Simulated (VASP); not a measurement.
Here is a VASP 6.6.1 calculation.

Contents of POSCAR:

```
HgTe
1.0
    4.6554375016      0.0000000000      0.0000000000
   -2.3277187508      4.0317271421      0.0000000000
    0.0000000000      0.0000000000     10.4231886400
Hg Te
3 3
Direct
    0.3161415300      0.3161415300      0.0000000000
    0.0000000000      0.6838584700      0.6666666667
    0.6838584700      0.0000000000      0.3333333333
    0.5070512083      0.4855709500      0.5000000000
    0.0000000000      0.5144290500      0.1666666667
    0.5144290500      0.0000000000      0.8333333333
```

Contents of INCAR.step1:

```
  PREC = Accurate
  ENCUT = 520
  ISMEAR = 0
  SIGMA = 0.05
  LREAL = False
  LASPH = True
  NELM = 100
  NBANDS = 36
  GGA = PE
  ALGO = Normal
  EDIFF = 1E-4
  LWAVE = True
  LCHARG = False
```

File INCAR.step2:

```
  PREC = Accurate
  ENCUT = 520
  EDIFF = 1E-7
  ISMEAR = 0
  SIGMA = 0.05
  LREAL = False
  LASPH = True
  NELM = 100
  ALGO = Normal
  ISIF = 2
  LWAVE = False
  LCHARG = False
  METAGGA = R2SCAN
  LMIXTAU = True
  NBANDS = 36
  ISTART = 1
```

Contents of KPOINTS:

```
Automatic mesh
0
Gamma
  6 6 4
```

Potentials or basis: VASP PAW PBE potentials, release 64 (Hg, Te).

Launch:

```sh
$ cat potpaw_PBE.64/Hg/POTCAR potpaw_PBE.64/Te/POTCAR > POTCAR
$ cp INCAR.step1 INCAR
$ mpirun -np 1 vasp_std > vasp.out
$ cp INCAR.step2 INCAR
$ mpirun -np 1 vasp_std > vasp.out
```

Problem. What does it give for the pressure?

Solution. 0.3 GPa.

Problem. What does it give for the band gap on the k mesh?

Solution. 0.86 eV (least direct gap 1.02 eV).

Problem. What does it give for the largest force?

Solution. 0.517 eV/Å.

Stress tensor (GPa, compression positive):
```
0.53 0.22 0.27
0.22 0.09 0.10
0.27 0.10 0.26
```

Caveat: the cell differs from its parent crystal (atom 4 (Te) moved +0.100 Å along Cartesian [1 0 0]); the PAW data sets were made with another functional, which shifts forces and pressure a little; spin-orbit coupling is left out, which moves the levels of the heavy elements. A k mesh can miss the band edges.

Time and hardware: the r2SCAN single point behind this (6 atoms in its input) needed 15 min of wall time on one MPI rank of Intel Xeon 6975P-C (Granite Rapids). The host was shared, so the time is rough.
